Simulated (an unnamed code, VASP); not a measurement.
**Hf3GeO8 (I-42m): VASP beside the unnamed code**

Aim: how closely do two programs agree when they are given the same cell, functional and k mesh? The cell is taken from a series of runs on this material, whose earlier steps may have relaxed, scaled, displaced or heated it; both programs get it as it stands.

Program: the unnamed code. Level of theory: plane waves, with VASP 6.6.1 beside it; r2SCAN. Results are calculated unless marked as measured.

## Step 1: Set-up

The structure is tetragonal, space group I-42m (No. 121). The conventional cell has a = 4.966 Å, b = 4.966 Å, c = 10.388 Å, α = 90.00°, β = 90.00°, γ = 90.00°. Nearest to Hf lie 8 O at 2.03 to 2.43 Å. Nearest to Hf lie 8 O at 2.16 to 2.20 Å. Nearest to Ge lie 4 O at 1.78 Å. Nearest to O lie 3 Hf at 2.03 to 2.16 Å. Nearest to O lie 1 Ge at 1.78 Å and 3 Hf at 2.20 to 2.43 Å. Farther neighbours and most contacts between anions are not listed.

## Step 2: unnamed code: relaxation of cell and atoms, r2SCAN

The unnamed code runs on its PAW soft_1 files.

The relaxed volume is the usual yardstick between codes: in a stiff, nearly cubic crystal its relative difference is about their pressure difference at one cell divided by the bulk modulus.

The input, input.yaml:

```yaml
crystal:
  lattice:
    - [-2.4829246, 2.4829246, 5.1940028]
    - [2.4829246, -2.4829246, 5.1940028]
    - [2.4829246, 2.4829246, -5.1940028]
  atoms:
    - { symbol: Hf, position: [0.25, 0.75, 0.5] }
    - { symbol: Hf, position: [0.75, 0.25, 0.5] }
    - { symbol: Hf, position: [0.5, 0.5, 0.0] }
    - { symbol: Ge, position: [0.0, 0.0, 0.0] }
    - { symbol: O, position: [0.53754949, 0.14314692, 0.0] }
    - { symbol: O, position: [0.14314692, 0.53754949, 0.0] }
    - { symbol: O, position: [0.85685308, 0.85685308, 0.39440257] }
    - { symbol: O, position: [0.46245051, 0.46245051, 0.60559743] }
    - { symbol: O, position: [0.30527203, 0.87347819, 0.0] }
    - { symbol: O, position: [0.87347819, 0.30527203, 0.0] }
    - { symbol: O, position: [0.12652181, 0.12652181, 0.43179384] }
    - { symbol: O, position: [0.69472797, 0.69472797, 0.56820616] }
basis:
  ecutwfc: 500
  xc_grid: 2
hamiltonian:
  xc: r2scan
  pseudopotentials: { kind: paw, paw: { folder: soft_1 } }
kpoints:
  mp_grid: { grid: [8, 8, 8] }
scf:
  occupations: { method: fermi_dirac, width: 0.01 }
  max_iter: 150
output:
  forces: true
  stress: true
relax:
  f_tol: 0.01
  max_steps: 60
  cell: {}
checkpoint:
  write: "../r2scan.run"
  compress: false
  write_wavefunctions: false
  write_every: 100000
```

On the command line:

```
$ dft run input.yaml --threads 4 --pin off --max-ram 6594MiB --backend cpu --events-out ev --progress --plain --runs-dir out
```

Numbers of over 12 decimals in the logs are rounded to 6 here.

Log:

```text
Engine: dft, aarch64-unknown-linux-gnu
Pseudopotentials: kind: paw
Pseudopotential: Hf, paw, valence charge 26, recommended cutoff 500 eV (meta_gga), soft_1/Hf.paw
Pseudopotential: Ge, paw, valence charge 14, recommended cutoff 500 eV (meta_gga), soft_1/Ge.paw
Pseudopotential: O, paw, valence charge 6, recommended cutoff 500 eV (meta_gga), soft_1/O.paw
Functional definition: r2SCAN
  parameter k0 = 0.174
  parameter k1 = 0.065
  parameter a1 = 4.9479
  exchange = r2scan_x(k0 = k0, k1 = k1, a1 = a1)
  correlation = r2scan_c
Crystal: 12 atoms, lattice volume = 128.082 Å³
Basis set: ecut = 500 eV, 3211 PW (Γ), exchange–correlation on 96×96×96 points (8 copies of the dense FFT grid, shifted against one another)
Bands: 84, of which v1, the nominal top of the filled ones, is band 70 counted from 1 (69 counted from 0)
Symmetry: 8 space group operations
Space group: I-42m (ITA 121), of the structure as read, at distance tolerance 5.0e-5 Å
k-points: 59 of 512 (time reversal used)
Non-local potential: Hf, projectors of the file, l = 0: 3, l = 1: 2, l = 2: 2, l = 3: 3
Non-local potential: Ge, projectors of the file, l = 0: 2, l = 1: 2, l = 2: 3, l = 3: 1
Non-local potential: O, projectors of the file, l = 0: 2, l = 1: 2, l = 2: 1
PAW form: soft (Blöchl's): semilocal exchange-correlation on the pseudo side does not see the compensation charge
PAW frozen core: Hf, regenerated for the run's functional (the file was generated under x = pbe(κ = 0.804, μ = 0.219515), c = pbe(β = 0.066725))
PAW frozen core: Ge, regenerated for the run's functional (the file was generated under x = pbe(κ = 0.804, μ = 0.219515), c = pbe(β = 0.066725))
PAW frozen core: O, regenerated for the run's functional (the file was generated under x = pbe(κ = 0.804, μ = 0.219515), c = pbe(β = 0.066725))
PAW one-centre angular grid: Hf, 974 points (default); XC on 224 Gauss nodes
PAW one-centre angular grid: Ge, 590 points (default); XC on 160 Gauss nodes
PAW one-centre angular grid: O, 302 points (default); XC on 160 Gauss nodes
Initial density: superposition of atomic densities (chi_scale 0.1, normalization cell, long waves kept (reshape's long-wave potential 0.05 eV rms))
Initial wavefunctions: pseudopotential atomic-orbital guess
Functional: x = r2scan, c = r2scan; τ floored in thin density (d = 2e-4 eV/Å³)
SCF iter   1: F=—  HF=-56075.476517 eV  |F-HF|=—  |Δ(HF+E_count)|=         —  Δρ=1.04e-1  dr2=1.60e1  dr2_τ=7.94e-1  ethr=3.10e-3  ⟨swp⟩=6.0  Hψ=15356  notcnv=0  defer=161
preconditioner: auto → Resta (q_TF=auto, 2.769 Å⁻¹)  ε∞=4.5  [insulator: Δε(μ)=3.864 eV  Ē_g=20.354 eV  σ=0.010 eV  W_gap=1.00  n_scr=36 (ndim 8)  ℏωp=38.0 eV  f_vac=0.001  D(μ)=0.00/eV (n_scr^D=0)  ε∞_Penn≈4.5]
SCF iter   2: F=—  HF=-56072.521230 eV  |F-HF|=—  |Δ(HF+E_count)|=    2.96e0  Δρ=5.16e-2  dr2=3.85e0  dr2_τ=1.73e-1  ethr=3.10e-3  ⟨swp⟩=3.0  Hψ=10524  notcnv=0  defer=471
SCF iter   3: F=—  HF=-56071.983262 eV  |F-HF|=—  |Δ(HF+E_count)|=   5.38e-1  Δρ=2.41e-2  dr2=6.96e-1  dr2_τ=7.72e-2  ethr=2.75e-3  ⟨swp⟩=2.7  Hψ=8145  notcnv=0  defer=292
automatic band count: iteration 3 solves 81 bands in place of 84: the levels show a gap, and the empty bands left out lie too high to hold charge; the band table lists the bands solved (type scf.n_extra_bands for more)
SCF iter   4: F=—  HF=-56071.720704 eV  |F-HF|=—  |Δ(HF+E_count)|=   2.63e-1  Δρ=9.00e-3  dr2=6.34e-2  dr2_τ=6.45e-3  ethr=4.97e-4  ⟨swp⟩=3.3  Hψ=10278  notcnv=0  defer=268
SCF iter   5: F=—  HF=-56071.759328 eV  |F-HF|=—  |Δ(HF+E_count)|=   3.86e-2  Δρ=5.00e-3  dr2=2.35e-2  dr2_τ=3.76e-3  ethr=4.53e-5  ⟨swp⟩=3.0  Hψ=9276  notcnv=0  defer=267
SCF iter   6: F=—  HF=-56071.751875 eV  |F-HF|=—  |Δ(HF+E_count)|=   7.45e-3  Δρ=8.52e-4  dr2=9.69e-4  dr2_τ=9.10e-5  ethr=1.68e-5  ⟨swp⟩=2.2  Hψ=9138  notcnv=0  defer=267
SCF iter   7: F=—  HF=-56071.752235 eV  |F-HF|=—  |Δ(HF+E_count)|=   3.60e-4  Δρ=3.10e-4  dr2=1.28e-4  dr2_τ=9.62e-6  ethr=6.92e-7  ⟨swp⟩=2.0  Hψ=9024  notcnv=0  defer=267
SCF iter   8: F=—  HF=-56071.752299 eV  |F-HF|=—  |Δ(HF+E_count)|=   6.31e-5  Δρ=2.04e-4  dr2=4.78e-5  dr2_τ=4.95e-6  ethr=9.13e-8  ⟨swp⟩=2.0  Hψ=8643  notcnv=0  defer=267
SCF iter   9: F=—  HF=-56071.752328 eV  |F-HF|=—  |Δ(HF+E_count)|=   2.97e-5  Δρ=5.84e-5  dr2=3.78e-6  dr2_τ=4.08e-7  ethr=3.42e-8  ⟨swp⟩=2.0  Hψ=8876  notcnv=0  defer=267
SCF iter  10: F=—  HF=-56071.752329 eV  |F-HF|=—  |Δ(HF+E_count)|=   5.64e-7  Δρ=2.76e-5  dr2=8.25e-7  dr2_τ=8.82e-8  ethr=2.70e-9  ⟨swp⟩=2.1  Hψ=8622  notcnv=0  defer=267
SCF iter  11: F=—  HF=-56071.752329 eV  |F-HF|=—  |Δ(HF+E_count)|=   2.83e-7  Δρ=1.03e-5  dr2=1.07e-7  dr2_τ=7.43e-9  ethr=5.89e-10  ⟨swp⟩=2.0  Hψ=8616  notcnv=0  defer=267
SCF iter  12: F=-56071.752329 eV  HF=-56071.752329 eV  |F-HF|=1.24e-9  |Δ(HF+E_count)|=   4.23e-8  Δρ=2.92e-6  dr2=8.58e-9  dr2_τ=6.86e-10  ethr=7.14e-11  ⟨swp⟩=4.7  Hψ=17418  notcnv=0
[...]
relax step   2: F+E_penalty+E_count = -56071.76859836 eV  Δ(F+E_penalty+E_count) = -1.627e-2 eV  max|allowed force component| = 3.964e-2 eV/Å  Δτ_max = 0.0114 Å  P = -0.871 GPa  Ω = 130.132 Å³  energy of the carried Pulay correction = -1.483e-3 eV  (7 SCF iters, dr2 threshold 1.20e-6 eV, accepted)
[...]
relax step   3: F+E_penalty+E_count = -56071.77046650 eV  Δ(F+E_penalty+E_count) = -1.868e-3 eV  max|allowed force component| = 1.976e-2 eV/Å  Δτ_max = 0.0053 Å  P = -0.133 GPa  Ω = 129.769 Å³  energy of the carried Pulay correction = -1.222e-3 eV  (5 SCF iters, dr2 threshold 1.20e-6 eV, accepted)
[...]
relax step   4: F+E_penalty+E_count = -56071.77059367 eV  Δ(F+E_penalty+E_count) = -1.272e-4 eV  max|allowed force component| = 3.162e-3 eV/Å  Δτ_max = 0.0007 Å  P = +0.011 GPa  Ω = 129.700 Å³  energy of the carried Pulay correction = -1.173e-3 eV  (5 SCF iters, dr2 threshold 4.56e-8 eV, accepted)
[...]
relax step   5: F+E_penalty+E_count = -56071.77171380 eV  Δ(F+E_penalty+E_count) = -1.120e-3 eV  max|allowed force component| = 3.324e-3 eV/Å  Δτ_max = 0.0000 Å  P = +0.004 GPa  Ω = 129.700 Å³  stress off target by 9.79e-3 GPa  SCF on the basis re-selected at this cell (its energy is not comparable with the rows above)  (6 SCF iters)
basis re-selected at this cell: Δ(F+E_penalty+E_count) = -1.120e-3 eV, ΔP = -0.007 GPa vs the last step (what re-selecting the basis moved, of the pressure what is left beyond the Pulay correction that the steps carried, after the strain that the cell walked since its last selection, with what the two solves' SCF thresholds leave and, on support functions, any second-order correction that the steps lacked; it is no m [...]
SCF converged after 6 iterations
Free energy (F): -56071.771714 eV
Harris-Foulkes:  -56071.771714 eV  (|F-HF|=0.00e0)
Internal energy: -56071.771714 eV  (E = F + TS)
E sigma→0 (E₀):  -56071.771714 eV
Fermi energy:    14.846654 eV
--- Per-component energies (eV) ---
  E_band       = -290.315178
  E_kinetic    = 2670.993664
  E_local      = -24235.346403  (includes V_loc(G=0)·N_el)
  E_nonlocal   = 823.987271
  E_hartree    = 11481.193282
  E_xc         = -1391.319901
  E_vxc        = -1728.983118  (∫ρ·V_xc dr)
  E_paw        = -26523.373550  (= ΣΔE_a)
  E_vpaw       = -880.322113  (= ΣTr[D̂ρ^β])
  E_aug_tail   = 0.002536  (compensation charges beyond the density's cutoff)
  E_vtau       = 96.966384  (kinetic-family band-sum trace: ∫τ·v_τ [+ j·A + Jᵃ·Aᵃ] dr)
  E_ewald      = -18897.531984
  E_core_change = -0.376627  (= ΣΔE_core)
  E_smearing   = -0.000000  (= −TS)
  E_closure    = 0.000000  (closes the sum)
  Σ components = -56071.771714   (vs F -56071.771714, Δ=0.00e0)
--- Forces (eV/Å), atoms counted from 1 ---
  atom   1  Hf    -0.00000000    -0.00000000     0.00000000
  atom   2  Hf     0.00000000     0.00000000    -0.00000000
  atom   3  Hf     0.00000000     0.00000000     0.00000000
  atom   4  Ge    -0.00000000     0.00000000     0.00000000
  atom   5  O      0.00118176    -0.00118176    -0.00052358
  atom   6  O     -0.00118176     0.00118176    -0.00052358
  atom   7  O     -0.00118176    -0.00118176     0.00052358
  atom   8  O      0.00118176     0.00118176     0.00052358
  atom   9  O      0.00332437    -0.00332437    -0.00118488
  atom  10  O     -0.00332437     0.00332437    -0.00118488
  atom  11  O     -0.00332437    -0.00332437     0.00118488
  atom  12  O      0.00332437     0.00332437     0.00118488
  max |Σ_I F_I| component: 7.37e-18 eV/Å
--- Stress (GPa, compression-positive) ---
        0.001494       0.000000       0.000000
        0.000000       0.001494       0.000000
       -0.000000       0.000000       0.009787
  P = ⅓ Tr σ = 0.0043 GPa (0.043 kbar)
--- Relaxed structure (4 steps of the walk, 4 accepted, 1 SCFs on fresh bases) ---
  F+E_penalty+E_count = -56071.77171380 eV   max|allowed force component| = 3.324e-3 eV/Å   (the final SCF, on the basis selected at the relaxed cell)
  cell:  # Å, volume = 129.7002 Å³
    - [-2.492050, 2.492050, 5.221164]
    - [2.492050, -2.492050, 5.221164]
    - [2.492050, 2.492050, -5.221164]
  atoms:
    - { symbol: Hf, position: [0.250000, 0.75, 0.5] }
    - { symbol: Hf, position: [0.75, 0.250000, 0.5] }
    - { symbol: Hf, position: [0.5, 0.5, 0] }
    - { symbol: Ge, position: [0, 0, 0] }
    - { symbol: O, position: [0.536667, 0.143431, 0.0] }
    - { symbol: O, position: [0.143431, 0.536667, 0.0] }
    - { symbol: O, position: [0.856569, 0.856569, 0.393236] }
    - { symbol: O, position: [0.463333, 0.463333, 0.606764] }
    - { symbol: O, position: [0.303432, 0.873923, 0.0] }
    - { symbol: O, position: [0.873923, 0.303432, 0.0] }
    - { symbol: O, position: [0.126077, 0.126077, 0.429509] }
    - { symbol: O, position: [0.696568, 0.696568, 0.570491] }
```

The job ended after 2.1 min (4 threads of Arm Neoverse V2, shared host; peak memory 1 GiB).

(Continued in part 2 of 2.)

[Lines on the potential files, build, host, timing and source positions are cut from VASP's logs without a mark.]

[Logs are printed without paths, hosts, clocks, repeated set-up lines and the standing remarks that a program may print on its own settings, such as how far it seeks lower states.]

[Hosts, paths, dates, database ids (printed as entryN), source tags and the programs' standing remarks are cut or masked in the printed files.]

[VASP runs that did not converge can be left out without a line of their own.]
